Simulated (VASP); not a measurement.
# BW2 (I4/mcm) in VASP: single point with r2SCAN

Aim: the single point of BW2 with r2SCAN.

Program: VASP 6.6.1. These are calculated values, not measurements. Logs are shortened: lines on timing, memory, paths and dates and some standing lists are left out, and cuts for length are marked.

## (1) The cell of the first run

Symmetry: I4/mcm, No. 140, tetragonal system. The conventional cell has a = 5.558 Å, b = 5.558 Å, c = 4.762 Å, α = 90.00°, β = 90.00°, γ = 90.00°. Within 3.1 Å of B (site symmetry 422) lie 2 B at 2.38 Å and 8 W at 2.38 Å. Within 3.1 Å of W (site symmetry m2m) lie 4 B at 2.38 Å and 11 W at 2.67 to 3.04 Å.

## (2) Single point, r2SCAN

Contents of POSCAR:

```
BW2
1.0
   -2.7791831165      2.7791831165      2.3811208461
    2.7791831165     -2.7791831165      2.3811208461
    2.7791831165      2.7791831165     -2.3811208461
B W
2 4
Direct
    0.2500000000      0.2500000000      0.0000000000
    0.7500000000      0.7500000000      0.0000000000
    0.6698852923      0.8301147077      0.5000000000
    0.8301147077      0.3301147077      0.1602294153
    0.3301147077      0.1698852923      0.5000000000
    0.1698852923      0.6698852923      0.8397705847
```

Contents of INCAR.step1:

```
ALGO = Normal
EDIFF = 1E-5
ENCUT = 910
GGA = PE
GGA_COMPAT = F
ISMEAR = 0
LASPH = T
LCHARG = F
LREAL = F
LWAVE = T
NBANDS = 40
NELM = 120
PREC = Accurate
SIGMA = 0.1
```

Contents of INCAR.step2:

```
ALGO = Normal
EDIFF = 1E-6
ENCUT = 910
GGA_COMPAT = F
ISIF = 2
ISMEAR = 0
ISTART = 1
LASPH = T
LCHARG = F
LMIXTAU = T
LREAL = F
LWAVE = F
METAGGA = R2SCAN
NBANDS = 40
NELM = 120
PREC = Accurate
SIGMA = 0.1
```

Contents of KPOINTS:

```
k-points
0
Gamma
  10 10 10
```

Potentials or basis: VASP PAW PBE potentials, release 64 (B_h, W_sv).

On the command line:

```sh
$ cat potpaw_PBE.64/B_h/POTCAR potpaw_PBE.64/W_sv/POTCAR > POTCAR
$ cp INCAR.step1 INCAR
$ mpirun -np 1 vasp_std > vasp.out
$ cp INCAR.step2 INCAR
$ mpirun -np 1 vasp_std > vasp.out
```

OUTCAR:

```text
EDIFF = 1E-6
   ENCUT = 910
   ISIF = 2
   ISMEAR = 0
   ISTART = 1
   LASPH = T
   LREAL = F
   METAGGA = R2SCAN
   NELM = 120
   PREC = Accurate

 ion  position               nearest neighbor table
   1  0.250  0.250  0.000-   4 2.38   6 2.38   5 2.38   3 2.38   5 2.38   3 2.38   6 2.38   4 2.38

   2  0.750  0.750  0.000-   4 2.38   6 2.38   5 2.38   3 2.38   3 2.38   5 2.38   4 2.38   6 2.38

   3  0.670  0.830  0.500-   1 2.38   2 2.38   2 2.38   1 2.38   5 2.67   5 2.69   5 2.69   4 2.92
                             6 2.92   4 2.92   6 2.92   6 3.04   4 3.04   4 3.04   6 3.04
   4  0.830  0.330  0.160-   1 2.38   2 2.38   2 2.38   1 2.38   6 2.67   6 2.69   6 2.69   5 2.92
                             3 2.92   3 2.92   5 2.92   5 3.04   3 3.04   3 3.04   5 3.04
   5  0.330  0.170  0.500-   2 2.38   1 2.38   1 2.38   2 2.38   3 2.67   3 2.69   3 2.69   4 2.92
                             6 2.92   4 2.92   6 2.92   6 3.04   4 3.04   6 3.04   4 3.04
   6  0.170  0.670  0.840-   1 2.38   2 2.38   2 2.38   1 2.38   4 2.67   4 2.69   4 2.69   3 2.92
                             5 2.92   5 2.92   3 2.92   3 3.04   5 3.04   5 3.04   3 3.04

  LATTYP: Found a body centered tetragonal cell.
 ALAT       =     5.5583662330
 C/A-ratio  =     0.8567700458

  Lattice vectors:

 A1 = (  -2.7791831165,   2.7791831165,   2.3811208461)
 A2 = (   2.7791831165,  -2.7791831165,   2.3811208461)
 A3 = (   2.7791831165,   2.7791831165,  -2.3811208461)

Analysis of symmetry for initial positions (statically):
=====================================================================
 Subroutine PRICEL returns:
 Original cell was already a primitive cell.

 Routine SETGRP: Setting up the symmetry group for a
 body centered tetragonal supercell.

 Subroutine GETGRP returns: Found 16 space group operations
 (whereof  8 operations were pure point group operations)
 out of a pool of 16 trial point group operations.

The static configuration has the point symmetry C_4h.
 The point group associated with its full space group is D_4h.

Analysis of symmetry for dynamics (positions and initial velocities):
=====================================================================
 Subroutine PRICEL returns:
 Original cell was already a primitive cell.

 Routine SETGRP: Setting up the symmetry group for a
 body centered tetragonal supercell.

 Subroutine GETGRP returns: Found 16 space group operations
 (whereof  8 operations were pure point group operations)
 out of a pool of 16 trial point group operations.

The dynamic configuration has the point symmetry C_4h.
 The point group associated with its full space group is D_4h.

 Subroutine INISYM returns: Found 16 space group operations
 (whereof  8 operations are pure point group operations),
 and found     1 'primitive' translations

----------------------------------------------------------------------------------------

                                     Primitive cell

  volume of cell :      73.5658

  direct lattice vectors                    reciprocal lattice vectors
    -2.779183117  2.779183117  2.381120846     0.000000000  0.179908980  0.209985142
     2.779183117 -2.779183117  2.381120846     0.179908980  0.000000000  0.209985142
     2.779183117  2.779183117 -2.381120846     0.179908980  0.179908980  0.000000000

  length of vectors
     4.595373116  4.595373116  4.595373116     0.276515824  0.276515824  0.254429720

  position of ions in fractional coordinates (direct lattice)
     0.250000000  0.250000000  0.000000000
     0.750000000  0.750000000  0.000000000
     0.669885292  0.830114708  0.500000000
     0.830114708  0.330114708  0.160229415
     0.330114708  0.169885292  0.500000000
     0.169885292  0.669885292  0.839770585

  ion indices of the primitive-cell ions
   primitive index   ion index
                 1           1
                 2           2
                 3           3
                 4           4
                 5           5
                 6           6

----------------------------------------------------------------------------------------

 KPOINTS: k-points

Automatic generation of k-mesh.
 Grid dimensions read from file:
 generate k-points for:   10   10   10

 Generating k-lattice:

  Cartesian coordinates                     Fractional coordinates (reciprocal lattice)
     0.000000000  0.017990898  0.020998514     0.100000000  0.000000000  0.000000000
     0.017990898  0.000000000  0.020998514     0.000000000  0.100000000  0.000000000
     0.017990898  0.017990898  0.000000000     0.000000000  0.000000000  0.100000000

  Length of vectors
     0.027651582  0.027651582  0.025442972

  Shift w.r.t. Gamma in fractional coordinates (k-lattice)
     0.000000000  0.000000000  0.000000000

 Subroutine IBZKPT returns following result:
 ===========================================

 Found    102 irreducible k-points:

 Following reciprocal coordinates:
            Coordinates               Weight
  0.000000  0.000000  0.000000      1.000000
  0.100000 -0.000000  0.000000      8.000000
  0.200000 -0.000000  0.000000      8.000000
  0.300000 -0.000000  0.000000      8.000000
  0.400000 -0.000000  0.000000      8.000000
  0.500000 -0.000000  0.000000      4.000000
[... 16 lines left out ...]
  0.300000  0.300000  0.000000      8.000000
  0.400000  0.300000  0.000000     16.000000
 [... further k-points ...]
   k-points           NKPTS =    102   k-points in BZ     NKDIM =    102   number of bands    NBANDS=     40
   number of dos      NEDOS =    301   number of ions     NIONS =      6
   total plane-waves  NPLWV = 110592
   dimension x,y,z NGX =    48 NGY =   48 NGZ =   48
   dimension x,y,z NGXF=    96 NGYF=   96 NGZF=   96
   ions per type =               2   4
   NGX,Y,Z   is equivalent  to a cutoff of  17.36, 17.36, 17.36 a.u.
   NGXF,Y,Z  is equivalent  to a cutoff of  34.73, 34.73, 34.73 a.u.
 SYSTEM =  unknown system
   PREC   = accura    normal or accurate (medium, high low for compatibility)
   ISTART =      1    job   : 0-new  1-cont  2-samecut
   ICHARG =      0    charge: 1-file 2-atom 10-const
   ISPIN  =      1    spin polarized calculation?
   LNONCOLLINEAR =      F non collinear calculations
   LSORBIT =      F    spin-orbit coupling
   LASPH  =      T    aspherical Exc in radial PAW
   ENCUT  =  910.0 eV  66.88 Ry    8.18 a.u.  11.30 11.30 11.30*2*pi/ulx,y,z
   NELM   =    120;   NELMIN=  2; NELMDL=  0     # of ELM steps
   EDIFF  = 0.1E-05   stopping-criterion for ELM
   LREAL  =      F    real-space projection
   EDIFFG = 0.1E-04   stopping-criterion for IOM
   NSW    =      0    number of steps for IOM
   IBRION =     -1    ionic relax: 0-MD 1-quasi-New 2-CG
   NFREE  =      0    steps in history (QN), initial steepest desc. (CG)
   ISIF   =      2    stress and relaxation
   ISYM   =      2    0-nonsym 1-usesym 2-fastsym
   POTIM  = 0.5000    time-step for ionic-motion
   TEBEG  =    0.0;   TEEND  =   0.0 temperature during run
   PSTRESS=    0.0 pullay stress
   NELECT =      62.0000    total number of electrons
   NUPDOWN=      -1.0000    fix difference up-down
   EMIN   =  10.00;   EMAX   =-10.00  energy-range for DOS
   EFERMI =   0.00;   METHOD = LEGACY
   ISMEAR =     0;   SIGMA  =   0.10  broadening in eV -4-tet -1-fermi 0-gaus
   EFERMI_NEDOS =   21; number of points for ismear=-14 and -15
   IALGO  =     38    algorithm
   IMIX   =      4    mixing-type and parameters
     AMIX     =   0.40;   BMIX     =  1.00
     AMIX_MAG =   1.60;   BMIX_MAG =  1.00
  volume/ion in A,a.u.               =      12.26        82.74
  Fermi-wavevector in a.u.,A,eV,Ry     =   1.546370  2.922216 32.535079  2.391261
  Thomas-Fermi vector in A             =   2.651616
   LORBIT       =      0    0 simple, 1 ext, 2 COOP (PROOUT), +10 PAW based schemes
   METAGGA = R2SCAN    functional components
   LHFCALC =     F    Hartree Fock is set to
   AEXX    =    0.0000 exact exchange contribution
   IVDW    =     0    specifies the selected vdW correction
   LEPSILON=     F    determine dielectric tensor
   LRPA    =     F    only Hartree local field effects (RPA)
 non-spin polarized calculation
 Gauss-broadening in eV      SIGMA  =   0.10
  energy-cutoff  :      910.00
  volume of cell :       73.57
 maximum number of plane-waves:      4620
 NGX is ok and might be reduce to    48
   NGX = 23   NGY = 23   NGZ = 23

 number of electron      62.0000000 magnetization

 Free energy of the ion-electron system (eV)
  ---------------------------------------------------
  ext. energy  EPLUGINS =         0.00000000
  ---------------------------------------------------
  free energy    TOTEN  =      -221.66083081 eV

  energy without entropy =     -221.64402517  energy(sigma->0) =     -221.65242799

 E-fermi :  11.7884     XC(G=0): -15.0012

 val. band max:       11.7845190517   @ k =  -0.4000   0.4000   0.0000
 cond. band min:      11.7907841202   @ k =  -0.3000   0.3000   0.3000
 fundamental gap:      0.0062650684
 Fermi energy:        11.7884333819

 k-point     1 :       0.0000    0.0000    0.0000
  band No.  band energies     occupation
      1     -64.3747      2.00000
      2     -64.2782      2.00000
      3     -64.1988      2.00000
      4     -64.1988      2.00000
      5     -28.3131      2.00000
      6     -28.2770      2.00000
[... 32 lines left out ...]
     39      17.7423      0.00000
     40      17.9008      0.00000

 k-point     2 :       0.1000   -0.0000    0.0000
  band No.  band energies     occupation
      1     -64.3702      2.00000
      2     -64.2774      2.00000
      3     -64.2020      2.00000
      4     -64.2010      2.00000
      5     -28.3370      2.00000
      6     -28.3015      2.00000
[... 32 lines left out ...]
     39      17.2870      0.00000
     40      17.7358      0.00000

 k-point     3 :       0.2000   -0.0000    0.0000
  band No.  band energies     occupation
      1     -64.3571      2.00000
      2     -64.2750      2.00000
      3     -64.2113      2.00000
      4     -64.2074      2.00000
      5     -28.3819      2.00000
      6     -28.3493      2.00000
[... 853 lines left out ...]
  band No.  band energies     occupation
      1     -64.2921      2.00000
      2     -64.2777      2.00000
      3     -64.2533      2.00000
      4     -64.2285      2.00000
      5     -28.4653      2.00000
      6     -28.2567      2.00000
[... 32 lines left out ...]
     39      15.9523      0.00000
     40      16.3593      0.00000

 k-point    24 :       0.4000    0.3000    0.0000
  band No.  band energies     occupation
      1     -64.3067      2.00000
      2     -64.2693      2.00000
      3     -64.2573      2.00000
      4     -64.2183      2.00000
      5     -28.4361      2.00000
      6     -28.3089      2.00000
[... 32 lines left out ...]
     39      15.8465      0.00000
     40      16.3851      0.00000

 [... further k-points ...]
[... 5 lines left out ...]
  --------------------------------------------------------------------------------------
  -------------------------------------------------------------------------------------
  Total        0.5189260      0.5189260      0.4682449      0.0000000     -0.0000000      0.0000000
  in kB       11.3016079     11.3016079     10.1978326      0.0000000     -0.0000000      0.0000000
  external PRESSURE =      10.9336828 kB  Pullay stress =       0.0000000 kB

 VOLUME and BASIS-vectors are now :
 -----------------------------------------------------------------------------
  energy-cutoff  :      910.00
  volume of cell :       73.57
      direct lattice vectors                 reciprocal lattice vectors
    -2.779183117  2.779183117  2.381120846     0.000000000  0.179908980  0.209985142
     2.779183117 -2.779183117  2.381120846     0.179908980  0.000000000  0.209985142
     2.779183117  2.779183117 -2.381120846     0.179908980  0.179908980  0.000000000

 POSITION                                       TOTAL-FORCE (eV/Angst)
 -----------------------------------------------------------------------------------
      0.00000      0.00000      1.19056         0.000000     -0.000000     -0.000000
      0.00000      0.00000      3.57168         0.000000     -0.000000     -0.000000
      1.83490      0.94428      2.38112        -0.011831      0.011831     -0.000000
     -0.94428      1.83490      2.38112        -0.011831     -0.011831     -0.000000
      0.94428      1.83490      0.00000         0.011831     -0.011831     -0.000000
      3.72347      0.94428     -0.00000         0.011831      0.011831      0.000000
 -----------------------------------------------------------------------------------
    total drift:                                0.000000      0.000000      0.000000

  FREE ENERGIE OF THE ION-ELECTRON SYSTEM (eV)
  ---------------------------------------------------
  free  energy   TOTEN  =      -221.6608308131 eV

  energy  without entropy=     -221.6440251735  energy(sigma->0) =     -221.65242799
```

Run time: 22 min. Hardware: 1 thread of Intel Xeon 6975P-C (Granite Rapids), shared host; peak memory 0.73 GiB.

What came out:

| Quantity | Value |
| --- | --- |
| Free energy | -221.6608 eV |
| Pressure | 1.1 GPa |
| Largest force | 0.017 eV/Å |
| Band gap on the k mesh | zero (bands 31 and 32 overlap by 0.95 eV) |

Forces in eV/Å, atoms in the order of the input:
```
B    0.000  0.000  0.000
B    0.000  0.000  0.000
W   -0.012  0.012  0.000
W   -0.012 -0.012  0.000
W    0.012 -0.012  0.000
W    0.012  0.012  0.000
```

Caveat: the PAW data sets were made with another functional, which shifts forces and pressure a little; spin-orbit coupling is left out, which moves the levels of the heavy elements.
